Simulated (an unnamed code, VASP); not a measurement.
**InP: VASP beside the unnamed code**

Wanted: the spread between two codes on one cell, functional and k mesh. The structure shown comes from an earlier run, which isn't shown and may have moved the atoms alone.

Program: the unnamed code. Level of theory: plane waves, with VASP 6.6.1 beside it; LDA. Results are calculated unless marked as measured.

## Step 1: Set-up

It takes space group F-43m (No. 216, cubic). Conventional cell: a = 5.727 Å, b = 5.727 Å, c = 5.727 Å, α = 90.00°, β = 90.00°, γ = 90.00°. Nearest to In lie 4 P at 2.48 Å. Nearest to P lie 4 In at 2.48 Å. Farther neighbours are not listed.

## Step 2: unnamed code: elastic constants, LDA

Unnamed-code runs on norm-conserving files, of PseudoDojo where its log says so.

Elastic constants are differences of stresses under small strains, so they test the stress and the mesh.

File input.yaml:

```yaml
crystal:
  lattice:
    - [-2.8637353551, 0.0, 2.8637353551]
    - [0.0, 2.8637353551, 2.8637353551]
    - [-2.8637353551, 2.8637353551, 0.0]
  atoms:
    - { symbol: In, position: [0.0, 0.0, 0.0] }
    - { symbol: P, position: [0.25, 0.25, 0.25] }
kpoints:
  mp_grid: { grid: [8, 8, 8] }
hamiltonian:
  xc: lda
  pseudopotentials: { kind: nc, accuracy: standard }
scf:
  occupations: { method: fixed }
output:
  forces: true
  stress: true
  eigenvalues: true
elastic:
  mode: relaxed_ion
```

On the command line:

```
dft run input.yaml --threads 4 --pin off --max-ram 8192MiB --backend cpu --events-out ev --progress --plain --runs-dir out
```

Output:

```text
Engine: dft, x86_64-unknown-linux-gnu
Pseudopotentials: kind: nc
Pseudopotential: In, nc, valence charge 13, recommended cutoff 952.398519 eV (normal), In.nc.paw (PseudoDojo's, or run here from an input of PseudoDojo's; its table is named by hamiltonian.pseudopotentials.accuracy)
Pseudopotential: P, nc, valence charge 5, recommended cutoff 653.07327 eV (normal), P.nc.paw (PseudoDojo's, or run here from an input of PseudoDojo's; its table is named by hamiltonian.pseudopotentials.accuracy)
Functional definition: SPW92
  exchange = slater_x
  correlation = pw_c
Crystal: 2 atoms, lattice volume = 46.971 Å³
Basis set: ecut = 952.398519 eV, 3119 PW (Γ)
Bands: 13, of which v1, the nominal top of the filled ones, is band 9 counted from 1 (8 counted from 0)
Symmetry: 24 space group operations
Space group: F-43m (ITA 216), of the structure as read, at distance tolerance 3.6e-5 Å
k-points: 29 of 512 (time reversal used)
Non-local potential: In, projectors of the file, l = 0: 2, l = 1: 2, l = 2: 2
Non-local potential: P, projectors of the file, l = 0: 2, l = 1: 2, l = 2: 2
Initial density: superposition of atomic densities (chi_scale 0.1, normalization cell, long waves kept (reshape's long-wave potential 0.00 eV rms))
Initial wavefunctions: pseudopotential atomic-orbital guess
Functional: x = slater, c = lda
SCF iter   1: F=—  HF=-1992.642869 eV  |F-HF|=—  |Δ(HF+E_count)|=         —  Δρ=3.53e-2  dr2=8.55e-1  ethr=3.10e-3  ⟨swp⟩=5.2  Hψ=2038  notcnv=0  defer=50
preconditioner: auto → none  [insulator: Δε(μ)=1.199 eV  Ē_g=14.726 eV  n_scr=14 (ndim 8)  ℏωp=23.0 eV  f_vac=0.000  ε∞_Penn≈3.4]
SCF iter   2: F=—  HF=-1992.387295 eV  |F-HF|=—  |Δ(HF+E_count)|=   2.56e-1  Δρ=1.45e-2  dr2=7.01e-2  ethr=3.10e-3  ⟨swp⟩=3.3  Hψ=829  notcnv=0  defer=50
SCF iter   3: F=—  HF=-1992.371893 eV  |F-HF|=—  |Δ(HF+E_count)|=   1.54e-2  Δρ=6.05e-3  dr2=1.11e-2  ethr=3.90e-4  ⟨swp⟩=2.8  Hψ=550  notcnv=0  defer=53
SCF iter   4: F=—  HF=-1992.369525 eV  |F-HF|=—  |Δ(HF+E_count)|=   2.37e-3  Δρ=3.92e-4  dr2=4.02e-5  ethr=6.15e-5  ⟨swp⟩=2.0  Hψ=439  notcnv=0  defer=53
SCF iter   5: F=—  HF=-1992.369584 eV  |F-HF|=—  |Δ(HF+E_count)|=   5.84e-5  Δρ=1.66e-4  dr2=7.35e-6  ethr=2.23e-7  ⟨swp⟩=4.1  Hψ=997  notcnv=0  defer=47
SCF iter   6: F=—  HF=-1992.369588 eV  |F-HF|=—  |Δ(HF+E_count)|=   4.61e-6  Δρ=6.91e-5  dr2=1.08e-6  ethr=4.08e-8  ⟨swp⟩=2.0  Hψ=532  notcnv=0  defer=26
SCF iter   7: F=—  HF=-1992.369634 eV  |F-HF|=—  |Δ(HF+E_count)|=   4.57e-5  Δρ=2.39e-5  dr2=1.63e-7  ethr=5.99e-9  ⟨swp⟩=2.3  Hψ=605  notcnv=0  defer=19
SCF iter   8: F=—  HF=-1992.369634 eV  |F-HF|=—  |Δ(HF+E_count)|=   5.35e-8  Δρ=4.49e-6  dr2=5.20e-9  ethr=9.03e-10  ⟨swp⟩=2.8  Hψ=655  notcnv=0  defer=19
SCF iter   9: F=—  HF=-1992.369634 eV  |F-HF|=—  |Δ(HF+E_count)|=  9.74e-10  Δρ=7.94e-7  dr2=2.12e-10  ethr=2.89e-11  ⟨swp⟩=2.8  Hψ=664  notcnv=0  defer=19
SCF iter  10: F=—  HF=-1992.369634 eV  |F-HF|=—  |Δ(HF+E_count)|=  4.25e-11  Δρ=9.35e-8  dr2=3.77e-12  ethr=1.18e-12  ⟨swp⟩=3.1  Hψ=717  notcnv=0  defer=19
SCF iter  11: F=-1992.369634 eV  HF=-1992.369634 eV  |F-HF|=9.09e-13  |Δ(HF+E_count)|=  6.82e-13  Δρ=9.50e-9  dr2=2.11e-14  ethr=1.00e-12  ⟨swp⟩=10.7  Hψ=3473  notcnv=0
SCF 1 converged in 11 iterations: F = -1992.369634 eV  dr2 = 2.11e-14
Crystal: 2 atoms, lattice volume = 46.783 Å³
Symmetry: 8 space group operations
k-points: 59 of 512 (time reversal used)
Initial density: handed on by an earlier stage of this run
Initial wavefunctions: those handed on with the density
iter 1 solved again at ethr=1.02e-6 eV; its pass at ethr=3.10e-3 eV (dr2=1.84e-4 eV) is discarded
SCF iter   1: F=—  HF=-1992.364668 eV  |F-HF|=—  |Δ(HF+E_count)|=         —  Δρ=2.77e-4  dr2=5.37e-5  ethr=1.02e-6  ⟨swp⟩=3.2  Hψ=4870  notcnv=0  defer=115
preconditioner: auto → none  [insulator: Δε(μ)=0.875 eV  Ē_g=14.963 eV  n_scr=14 (ndim 8)  ℏωp=23.0 eV  f_vac=0.004  ε∞_Penn≈3.4]
SCF iter   2: F=—  HF=-1992.364654 eV  |F-HF|=—  |Δ(HF+E_count)|=   1.46e-5  Δρ=9.64e-5  dr2=4.03e-6  ethr=2.98e-7  ⟨swp⟩=2.5  Hψ=1120  notcnv=0  defer=83
SCF iter   3: F=—  HF=-1992.364654 eV  |F-HF|=—  |Δ(HF+E_count)|=   1.72e-8  Δρ=4.33e-5  dr2=6.09e-7  ethr=2.24e-8  ⟨swp⟩=2.9  Hψ=1161  notcnv=0  defer=26
SCF iter   4: F=—  HF=-1992.364720 eV  |F-HF|=—  |Δ(HF+E_count)|=   6.66e-5  Δρ=6.59e-6  dr2=8.51e-9  ethr=3.38e-9  ⟨swp⟩=2.2  Hψ=1153  notcnv=0  defer=4
SCF iter   5: F=—  HF=-1992.364720 eV  |F-HF|=—  |Δ(HF+E_count)|=   6.45e-9  Δρ=1.27e-6  dr2=1.96e-10  ethr=4.73e-11  ⟨swp⟩=3.7  Hψ=1698  notcnv=0  defer=4
SCF iter   6: F=—  HF=-1992.364720 eV  |F-HF|=—  |Δ(HF+E_count)|=  3.62e-11  Δρ=3.51e-7  dr2=5.10e-12  ethr=1.09e-12  ⟨swp⟩=2.6  Hψ=1346  notcnv=0  defer=4
SCF iter   7: F=—  HF=-1992.364720 eV  |F-HF|=—  |Δ(HF+E_count)|=  2.27e-13  Δρ=2.76e-8  dr2=1.46e-13  ethr=2.83e-14 (applied; sched 1.00e-12)  ⟨swp⟩=3.2  Hψ=1532  notcnv=0  defer=4
[...]
SCF iter   7: F=—  HF=-1992.369605 eV  |F-HF|=—  |Δ(HF+E_count)|=  9.09e-13  Δρ=1.85e-8  dr2=1.64e-13  ethr=1.00e-12  ⟨swp⟩=7.1  Hψ=6290  notcnv=0
SCF iter   8: F=-1992.369605 eV  HF=-1992.369605 eV  |F-HF|=9.09e-13  |Δ(HF+E_count)|=  2.27e-13  Δρ=2.98e-9  dr2=3.42e-15  ethr=1.00e-12  ⟨swp⟩=6.0  Hψ=5120  notcnv=0
SCF 14 converged in 8 iterations: F = -1992.369605 eV  dr2 = 3.42e-15
relax step   2: F+E_penalty+E_count = -1992.36960540 eV  Δ(F+E_penalty+E_count) = -2.347e-5 eV  max|allowed force component| = 4.378e-9 eV/Å  Δτ_max = 0.0011 Å  (8 SCF iters, accepted)
[...]
relax step   1: F+E_penalty+E_count = -1992.36942714 eV  Δ(F+E_penalty+E_count) = +0.000e0 eV  max|allowed force component| = 4.211e-2 eV/Å  Δτ_max = 0.0000 Å  (9 SCF iters, accepted)
[...]
relax step   2: F+E_penalty+E_count = -1992.36952102 eV  Δ(F+E_penalty+E_count) = -9.387e-5 eV  max|allowed force component| = 1.488e-6 eV/Å  Δτ_max = 0.0022 Å  (8 SCF iters, accepted)
iter 1 solved again at ethr=1.00e-12 eV; its pass at ethr=3.10e-3 eV (dr2=1.45e-12 eV) is discarded
SCF iter   1: F=—  HF=-1992.369521 eV  |F-HF|=—  |Δ(HF+E_count)|=         —  Δρ=6.22e-9  dr2=1.45e-14  ethr=1.00e-12  ⟨swp⟩=2.1  Hψ=6985  notcnv=0  defer=1
SCF iter   2: F=-1992.369521 eV  HF=-1992.369521 eV  |F-HF|=4.55e-13  |Δ(HF+E_count)|=    0.00e0  Δρ=2.80e-9  dr2=1.32e-15  ethr=1.00e-12  ⟨swp⟩=7.5  Hψ=6240  notcnv=0
SCF 18 converged in 2 iterations: F = -1992.369521 eV  dr2 = 1.32e-15
SCF converged after 11 iterations
Free energy (F): -1992.369634 eV
Harris-Foulkes:  -1992.369634 eV  (|F-HF|=9.09e-13)
Internal energy: -1992.369634 eV  (E = F + TS)
E sigma→0 (E₀):  -1992.369634 eV
Fermi energy:    7.806791 eV
--- Per-component energies (eV) ---
  E_band       = -41.630674
  E_kinetic    = 1204.327998
  E_local      = -1466.430320  (includes V_loc(G=0)·N_el)
  E_nonlocal   = -371.789801
  E_hartree    = 484.401944
  E_xc         = -593.711781
  E_vxc        = -376.542443  (∫ρ·V_xc dr)
  E_ewald      = -1249.167674
  E_smearing   = -0.000000  (= −TS)
  E_closure    = 0.000000  (closes the sum)
  Σ components = -1992.369634   (vs F -1992.369634, Δ=0.00e0)
--- Forces (eV/Å), atoms counted from 1 ---
  atom   1  In     0.00000000    -0.00000000    -0.00000000
  atom   2  P      0.00000000     0.00000000     0.00000000
  max |Σ_I F_I| component: 7.40e-17 eV/Å
--- Stress (GPa, compression-positive) ---
        3.955145      -0.000000       0.000000
       -0.000000       3.955145      -0.000000
        0.000000       0.000000       3.955145
  P = ⅓ Tr σ = 3.9551 GPa (39.551 kbar)
--- Band table (eV; the first three rows and the last of 29) ---
  k-point 0: bands = [... 5 lower, -4.2496, 7.8068, 7.8068, 7.8068, 8.6705, 11.7626, 11.7626, 11.7626]
  k-point 1: bands = [... 5 lower, -4.0493, 6.1996, 7.5916, 7.5916, 9.5644, 11.9779, 12.0701, 12.0701]
  k-point 2: bands = [... 5 lower, -3.4880, 4.1401, 7.1714, 7.1714, 9.6130, 12.5229, 12.5229, 13.1827]
  k-point 28: bands = [... 5 lower, -1.4007, 1.7817, 4.5012, 4.5067, 12.0030, 12.3572, 13.3932, 13.8559]
--- Elastic constants: 2 strain directions × 4 members + reference (group order 24) ---
  dense FFT box of the reference and of every strained cell: 45×45×45
  strains applied: 11, 23; error gains: componentwise 1.00 (the most a stress slope's error grows in a printed constant), spectral 1.73 (1 for all six strains in a standard setting)
  C = ∂σ_k/∂η_j (tension-positive GPa; Voigt order 11 22 33 23 13 12):
       117.148     74.880     74.880      0.000      0.000      0.000
        74.880    117.148     74.880     -0.000      0.000      0.000
        74.880     74.880    117.148     -0.000      0.000     -0.000
         0.000      0.000      0.000     45.980     -0.000      0.000
         0.000      0.000      0.000      0.000     45.980     -0.000
        -0.000      0.000     -0.000      0.000     -0.000     45.980
  reference stress σ⁰ (GPa):     -3.955     -3.955     -3.955     -0.000     -0.000      0.000
  C* (energy form; C + prestress term) asymmetry max|C*_kj − C*_jk| = 4.263e-14 GPa — a small one proves nothing (zero by symmetry where the batch's group is 432, −43m or m−3m); a large one is finite-difference/SCF noise where every solve meets its electron count
  moduli (Voigt/Reuss/Hill, GPa): K = 88.97/88.97/88.97   G = 36.04/31.27/33.66   E = 89.67   ν = 0.332
  mechanically stable: yes (min eigenvalue of sym C = 42.27 GPa)
  strain η (Voigt 11):  stress-route row diagonal C_11 = 117.15 GPa, energy-path curvature d²(F+E_count+ΔE)/dδ²/Ω₀ = 117.14 GPa
    cells at ±δ against ±2δ: C11 117.15 and 117.15 GPa, apart by 0.00 % of the column's largest entry
         δ    σ_11 (GPa)             F (eV)   n_scf  n_hpsi   n_pw
    -4.000e-3      -4.4256       -1992.3647203       8   17202   3140   relax 0 steps, max|allowed force component| 4.23e-16 eV/Å
    -2.000e-3      -4.1899       -1992.3672460       3   11967   3148   relax 0 steps, max|allowed force component| 6.94e-17 eV/Å
     2.000e-3      -3.7213       -1992.3718838       3   11780   3159   relax 0 steps, max|allowed force component| 9.02e-17 eV/Å
     4.000e-3      -3.4884       -1992.3739975       5   13070   3165   relax 0 steps, max|allowed force component| 9.02e-17 eV/Å
  strain η (Voigt 23):  stress-route row diagonal C_44 = 45.98 GPa, energy-path curvature d²(F+E_count+ΔE)/dδ²/Ω₀ = 47.95 GPa
    cells at ±δ against ±2δ: C44 45.98 and 45.97 GPa, apart by 0.01 % of the column's largest entry
         δ    σ_23 (GPa)             F (eV)   n_scf  n_hpsi   n_pw
    -4.000e-3      -0.1839       -1992.3695210       2   14334   3156   relax 3 steps, max|allowed force component| 1.42e-7 eV/Å
    -2.000e-3      -0.0920       -1992.3696054       2   14306   3156   relax 2 steps, max|allowed force component| 4.52e-8 eV/Å
     2.000e-3       0.0920       -1992.3696054       2   14313   3156   relax 2 steps, max|allowed force component| 4.38e-9 eV/Å
     4.000e-3       0.1839       -1992.3695210       2   14313   3156   relax 2 steps, max|allowed force component| 1.49e-6 eV/Å
```

Run time: 52 s. Hardware: 4 threads of Intel Xeon at 2.70GHz, shared host; peak memory 0.55 GiB.

(Part 1 of 2 ends here.)

[Lines on the potential files, build, host, timing and source positions are cut from VASP's logs without a mark.]

[Logs are printed without paths, hosts, clocks, repeated set-up lines and the standing remarks that a program may print on its own settings, such as how far it seeks lower states.]

[Hosts, paths, dates, database ids (printed as entryN), source tags and the programs' standing remarks are cut or masked in the printed files.]

[VASP runs that did not converge can be left out without a line of their own.]
